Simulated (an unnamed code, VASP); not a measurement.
# GaN: VASP beside the unnamed code

One calculation is typed for both programs; each brings its own data sets. How far apart do they land? The cell is taken from a series of runs on this material, whose earlier steps may have relaxed, scaled, displaced or heated it; both programs get it as it stands.

Method: plane waves, with VASP 6.6.1 beside it; LDA, in the unnamed code.

## (1) Starting point

It takes space group F-43m (No. 216, cubic). The conventional cell has a = 4.455 Å, b = 4.455 Å, c = 4.455 Å, α = 90.00°, β = 90.00°, γ = 90.00°. Ga has 4 N at 1.93 Å nearest. N has 4 Ga at 1.93 Å nearest. Farther neighbours and most contacts between anions are not listed.

## (2) VASP: zone-centre phonons, LDA

Second derivatives magnify differences that forces hide, and they need a tight electronic threshold.

Lines of VASP's logs that name or quote its potential files are left out.

Contents of INCAR:

```
SYSTEM = GaN
PREC = Accurate
ENCUT = 600
EDIFF = 1E-08
NELM = 120
ISMEAR = 0
SIGMA = 0.01
LREAL = .FALSE.
ALGO = Normal
GGA = PW92
NBANDS = 15
LORBIT = 11
LWAVE = .FALSE.
LCHARG = .FALSE.
ISIF = 2
IBRION = 8
LASPH = .TRUE.
GGA_COMPAT = .FALSE.
EFERMI = MIDGAP
KPAR = 2
```

Contents of POSCAR:

```
GaN
1.0
    0.0000000000      2.2276025128      2.2276025128
    2.2276025128      0.0000000000      2.2276025128
    2.2276025128      2.2276025128      0.0000000000
Ga N
1 1
Direct
    0.0000000000      0.0000000000      0.0000000000
    0.7500000000      0.7500000000      0.7500000000
```

Contents of KPOINTS:

```
Automatic mesh
0
Gamma
12 12 12
0 0 0
```

Potentials, in the order of the species: Ga_d and N (LDA family, release 64).

Started as:

```bash
$ mpirun -np 2 vasp_std
```

Numbers of over 12 decimals in the logs are rounded to 6 here.

The program printed:

```text
[banner, memory and clock lines left out]
running    2 mpi-ranks, on    1 nodes
 distrk:  each k-point on    1 cores,    2 groups
 distr:  one band on    1 cores,    1 groups

 POSCAR found type information on POSCAR GaN
 POSCAR found :  2 types and       2 ions
|                                                                             |
|               ----> ADVICE to this user running VASP <----                  |
|                                                                             |
|     You enforced a specific xc type in the INCAR file but a different       |
|     [... a line on the potential file left out ...]
|     I HOPE YOU KNOW WHAT YOU ARE DOING!                                     |
|                                                                             |

 LDA part: xc-table for (Slater(with rela. corr.)+PW92), standard interpolation
 POSCAR, INCAR and KPOINTS ok, starting setup
 FFT: planning ... GRIDC
 FFT: planning ... GRID_SOFT
 FFT: planning ... GRID
 WAVECAR not read
 entering main loop
       N       E                     dE             d eps       ncg     rms          rms(c)
DAV:   1     0.906960710269E+02    0.90696E+02   -0.10277E+04  2359   0.238E+03
DAV:   2    -0.936167818194E+01   -0.10006E+03   -0.93604E+02  2489   0.369E+02
DAV:   3    -0.159665558096E+02   -0.66049E+01   -0.65781E+01  2398   0.791E+01
DAV:   4    -0.160411587784E+02   -0.74603E-01   -0.74593E-01  2687   0.891E+00
DAV:   5    -0.160421326833E+02   -0.97390E-03   -0.97389E-03  2525   0.971E-01    0.763E+00
DAV:   6    -0.140075857625E+02    0.20345E+01   -0.52408E+00  3247   0.443E+01    0.266E+00
DAV:   7    -0.139802791558E+02    0.27307E-01   -0.26849E-01  2448   0.647E+00    0.168E+00
DAV:   8    -0.139555073774E+02    0.24772E-01   -0.70246E-02  2594   0.302E+00    0.696E-01
DAV:   9    -0.139521712506E+02    0.33361E-02   -0.12740E-02  2893   0.253E+00    0.198E-01
DAV:  10    -0.139522344891E+02   -0.63239E-04   -0.16097E-03  2773   0.588E-01    0.799E-02
DAV:  11    -0.139521650156E+02    0.69474E-04   -0.22990E-04  3261   0.283E-01    0.112E-02
DAV:  12    -0.139521670431E+02   -0.20275E-05   -0.18296E-05  2475   0.493E-02    0.159E-03
DAV:  13    -0.139521670112E+02    0.31890E-07   -0.64821E-07  3379   0.159E-02    0.130E-03
DAV:  14    -0.139521670144E+02   -0.32624E-08   -0.37799E-08  2460   0.197E-03
   1 F= -.13952167E+02 E0= -.13952167E+02  d E =0.000000E+00
 Linear response reoptimize wavefunctions to high precision
DAV:   1    -0.139521670141E+02    0.31287E-09   -0.14264E-09  1876   0.450E-04
DAV:   2    -0.139521670142E+02   -0.87311E-10   -0.41283E-10  1472   0.200E-04
 Linear response DOF=           2
 Linear response progress:
  Degree of freedom:   1/  2
       N       E                     dE             d eps       ncg     rms          rms(c)
RMM:   1    -0.163260619132E+00   -0.16326E+00    0.27351E-01 10710   0.923E+00
RMM:   2    -0.161094493254E+00    0.21661E-02   -0.34077E-02 16270   0.167E+00    0.559E-02
RMM:   3    -0.161288472342E+00   -0.19398E-03   -0.24531E-03 16553   0.397E-01    0.338E-02
RMM:   4    -0.160915022023E+00    0.37345E-03   -0.15085E-04 17296   0.110E-01    0.354E-03
RMM:   5    -0.160928211156E+00   -0.13189E-04   -0.30336E-05 17818   0.316E-02    0.213E-03
RMM:   6    -0.160922536597E+00    0.56746E-05   -0.11607E-05 17811   0.997E-03    0.320E-04
RMM:   7    -0.160921955407E+00    0.58119E-06   -0.40822E-06 18149   0.347E-03    0.195E-04
RMM:   8    -0.160921913136E+00    0.42270E-07   -0.28151E-06 17930   0.119E-03    0.352E-05
RMM:   9    -0.160921653697E+00    0.25944E-06   -0.87585E-07 18060   0.450E-04    0.109E-05
RMM:  10    -0.160921539523E+00    0.11417E-06   -0.69325E-07 17861   0.187E-04    0.241E-06
RMM:  11    -0.160921454913E+00    0.84610E-07    0.41196E-08 18223   0.897E-05    0.822E-07
RMM:  12    -0.160921493167E+00   -0.38254E-07   -0.36431E-07 17659   0.536E-05    0.386E-07
RMM:  13    -0.160921449942E+00    0.43225E-07    0.34801E-08 15548   0.388E-05    0.130E-07
RMM:  14    -0.160921464230E+00   -0.14288E-07   -0.11950E-07 12872   0.325E-05    0.531E-08
 first order change of Fermi-energy  -0.65157E+00
 force on displaced ion       1 direction 1 : -13.292   0.000   0.000
 Linear response progress:
  Degree of freedom:   2/  2
       N       E                     dE             d eps       ncg     rms          rms(c)
RMM:   1    -0.236350321048E+00   -0.23635E+00    0.91224E-02 19459   0.405E+00
RMM:   2    -0.227310299523E+00    0.90400E-02   -0.86217E-03 14528   0.103E+00    0.144E-01
RMM:   3    -0.228398036830E+00   -0.10877E-02   -0.15338E-03 16046   0.334E-01    0.707E-02
RMM:   4    -0.229623636182E+00   -0.12256E-02   -0.36357E-04 15930   0.134E-01    0.177E-02
RMM:   5    -0.229704040321E+00   -0.80404E-04   -0.12951E-05 16522   0.313E-02    0.267E-03
RMM:   6    -0.229652682800E+00    0.51358E-04   -0.10081E-06 16164   0.799E-03    0.126E-03
RMM:   7    -0.229645992668E+00    0.66901E-05   -0.20681E-08 16952   0.198E-03    0.203E-04
RMM:   8    -0.229644389995E+00    0.16027E-05    0.93003E-09 16720   0.512E-04    0.264E-05
RMM:   9    -0.229644057236E+00    0.33276E-06    0.46758E-09 16948   0.159E-04    0.110E-05
RMM:  10    -0.229644190484E+00   -0.13325E-06    0.35645E-09 16660   0.689E-05    0.179E-06
RMM:  11    -0.229644207201E+00   -0.16717E-07    0.27662E-09 16718   0.371E-05    0.548E-07
RMM:  12    -0.229644200059E+00    0.71418E-08    0.38694E-09 15450   0.279E-05    0.116E-07
 first order change of Fermi-energy   0.65186E+00
 force on displaced ion       2 direction 1 : -13.306   0.000   0.000
 Linear response finished
```

From OUTCAR (step 2):

```text
ion  position               nearest neighbor table
   1  0.000  0.000  0.000-   2 1.93   2 1.93   2 1.93   2 1.93
   2  0.750  0.750  0.750-   1 1.93   1 1.93   1 1.93   1 1.93

  LATTYP: Found a face centered cubic cell.
 ALAT       =     4.4552050256

 Subroutine GETGRP returns: Found 24 space group operations
 (whereof 24 operations were pure point group operations)

The static configuration has the point symmetry T_d .

 Found     72 irreducible k-points:

   k-points           NKPTS =     72   k-points in BZ     NKDIM =     72   number of bands    NBANDS=     15

   dimension x,y,z NGX =    28 NGY =   28 NGZ =   28
   dimension x,y,z NGXF=    56 NGYF=   56 NGZF=   56

   ENCUT  =  600.0 eV  44.10 Ry    6.64 a.u.   6.29  6.29  6.29*2*pi/ulx,y,z

   NELECT =      18.0000    total number of electrons

 k-points in reciprocal lattice and weights: Automatic mesh
   0.00000000  0.00000000  0.00000000       0.001
   0.08333333  0.00000000  0.00000000       0.005
   0.16666667  0.00000000  0.00000000       0.005
   0.25000000  0.00000000  0.00000000       0.005
   0.33333333  0.00000000  0.00000000       0.005
   0.41666667  0.00000000  0.00000000       0.005
   0.50000000  0.00000000  0.00000000       0.002
   0.08333333  0.08333333  0.00000000       0.003
   0.16666667  0.08333333  0.00000000       0.014
[...]
-0.33333333  0.50000000  0.16666667       0.007
  -0.25000000  0.50000000  0.25000000       0.003

 average (electrostatic) potential at core
       1 -64.3778       2 -61.6386

  Total        0.1106287      0.1106287      0.1106287     -0.0000000      0.0000000     -0.0000000
  in kB        8.0174334      8.0174334      8.0174334     -0.0000000      0.0000000     -0.0000000
  external PRESSURE =       8.0174334 kB  Pullay stress =       0.0000000 kB

  energy-cutoff  :      600.00
  volume of cell :       22.11
      direct lattice vectors                 reciprocal lattice vectors
     0.000000000  2.227602513  2.227602513    -0.224456561  0.224456561  0.224456561
     2.227602513  0.000000000  2.227602513     0.224456561 -0.224456561  0.224456561
     2.227602513  2.227602513  0.000000000     0.224456561  0.224456561 -0.224456561

 POSITION                                       TOTAL-FORCE (eV/Angst)
 -----------------------------------------------------------------------------------
      0.00000      0.00000      0.00000        -0.000000     -0.000000     -0.000000
      3.34140      3.34140      3.34140         0.000000      0.000000      0.000000
 -----------------------------------------------------------------------------------
    total drift:                                0.000000      0.000000     -0.000000

 Eigenvectors and eigenvalues of the dynamical matrix
 ----------------------------------------------------

   1 f  =   16.699110 THz   104.923600 2PiTHz  557.022340 cm-1    69.061937 meV
             X         Y         Z           dx          dy          dz
      0.000000  0.000000  0.000000     0.000000    0.000000   -0.408759
      3.341404  3.341404  3.341404     0.000000    0.000000    0.912642

   2 f  =   16.699110 THz   104.923600 2PiTHz  557.022340 cm-1    69.061937 meV
             X         Y         Z           dx          dy          dz
      0.000000  0.000000  0.000000     0.000000    0.408759    0.000000
      3.341404  3.341404  3.341404    -0.000000   -0.912642   -0.000000

   3 f  =   16.699110 THz   104.923600 2PiTHz  557.022340 cm-1    69.061937 meV
             X         Y         Z           dx          dy          dz
      0.000000  0.000000  0.000000    -0.408759    0.000000   -0.000000
      3.341404  3.341404  3.341404     0.912642   -0.000000   -0.000000

   4 f/i=    0.003228 THz     0.020280 2PiTHz    0.107665 cm-1     0.013349 meV
             X         Y         Z           dx          dy          dz
      0.000000  0.000000  0.000000    -0.886431   -0.217129    0.003234
      3.341404  3.341404  3.341404    -0.397019   -0.097249    0.001449

   5 f/i=    0.003228 THz     0.020280 2PiTHz    0.107665 cm-1     0.013349 meV
             X         Y         Z           dx          dy          dz
      0.000000  0.000000  0.000000     0.010027   -0.054503   -0.910958
      3.341404  3.341404  3.341404     0.004491   -0.024411   -0.408005

   6 f/i=    0.003228 THz     0.020280 2PiTHz    0.107665 cm-1     0.013349 meV
             X         Y         Z           dx          dy          dz
      0.000000  0.000000  0.000000    -0.216921    0.884760   -0.055323
      3.341404  3.341404  3.341404    -0.097156    0.396271   -0.024778

 ELASTIC MODULI CONTR FROM IONIC RELAXATION (kBar)
 Direction    XX          YY          ZZ          XY          YZ          ZX
 --------------------------------------------------------------------------------
 XX          -0.0000     -0.0000     -0.0000      0.0000      0.0000     -0.0000
 YY          -0.0000     -0.0000     -0.0000      0.0000      0.0000      0.0000
 ZZ          -0.0000     -0.0000     -0.0000      0.0000      0.0000     -0.0000
 XY           0.0000      0.0000      0.0000   -444.5906     -0.0000      0.0000
 YZ           0.0000      0.0000      0.0000     -0.0000   -444.5906     -0.0000
 ZX          -0.0000      0.0000     -0.0000      0.0000     -0.0000   -444.5906
 --------------------------------------------------------------------------------
```

(Continued in part 2 of 2.)

[Lines on the potential files, build, host, timing and source positions are cut from VASP's logs without a mark.]

[Logs are printed without paths, hosts, clocks, repeated set-up lines and the standing remarks that a program may print on its own settings, such as how far it seeks lower states.]

[Hosts, paths, dates, database ids (printed as entryN), source tags and the programs' standing remarks are cut or masked in the printed files.]

[VASP runs that did not converge can be left out without a line of their own.]
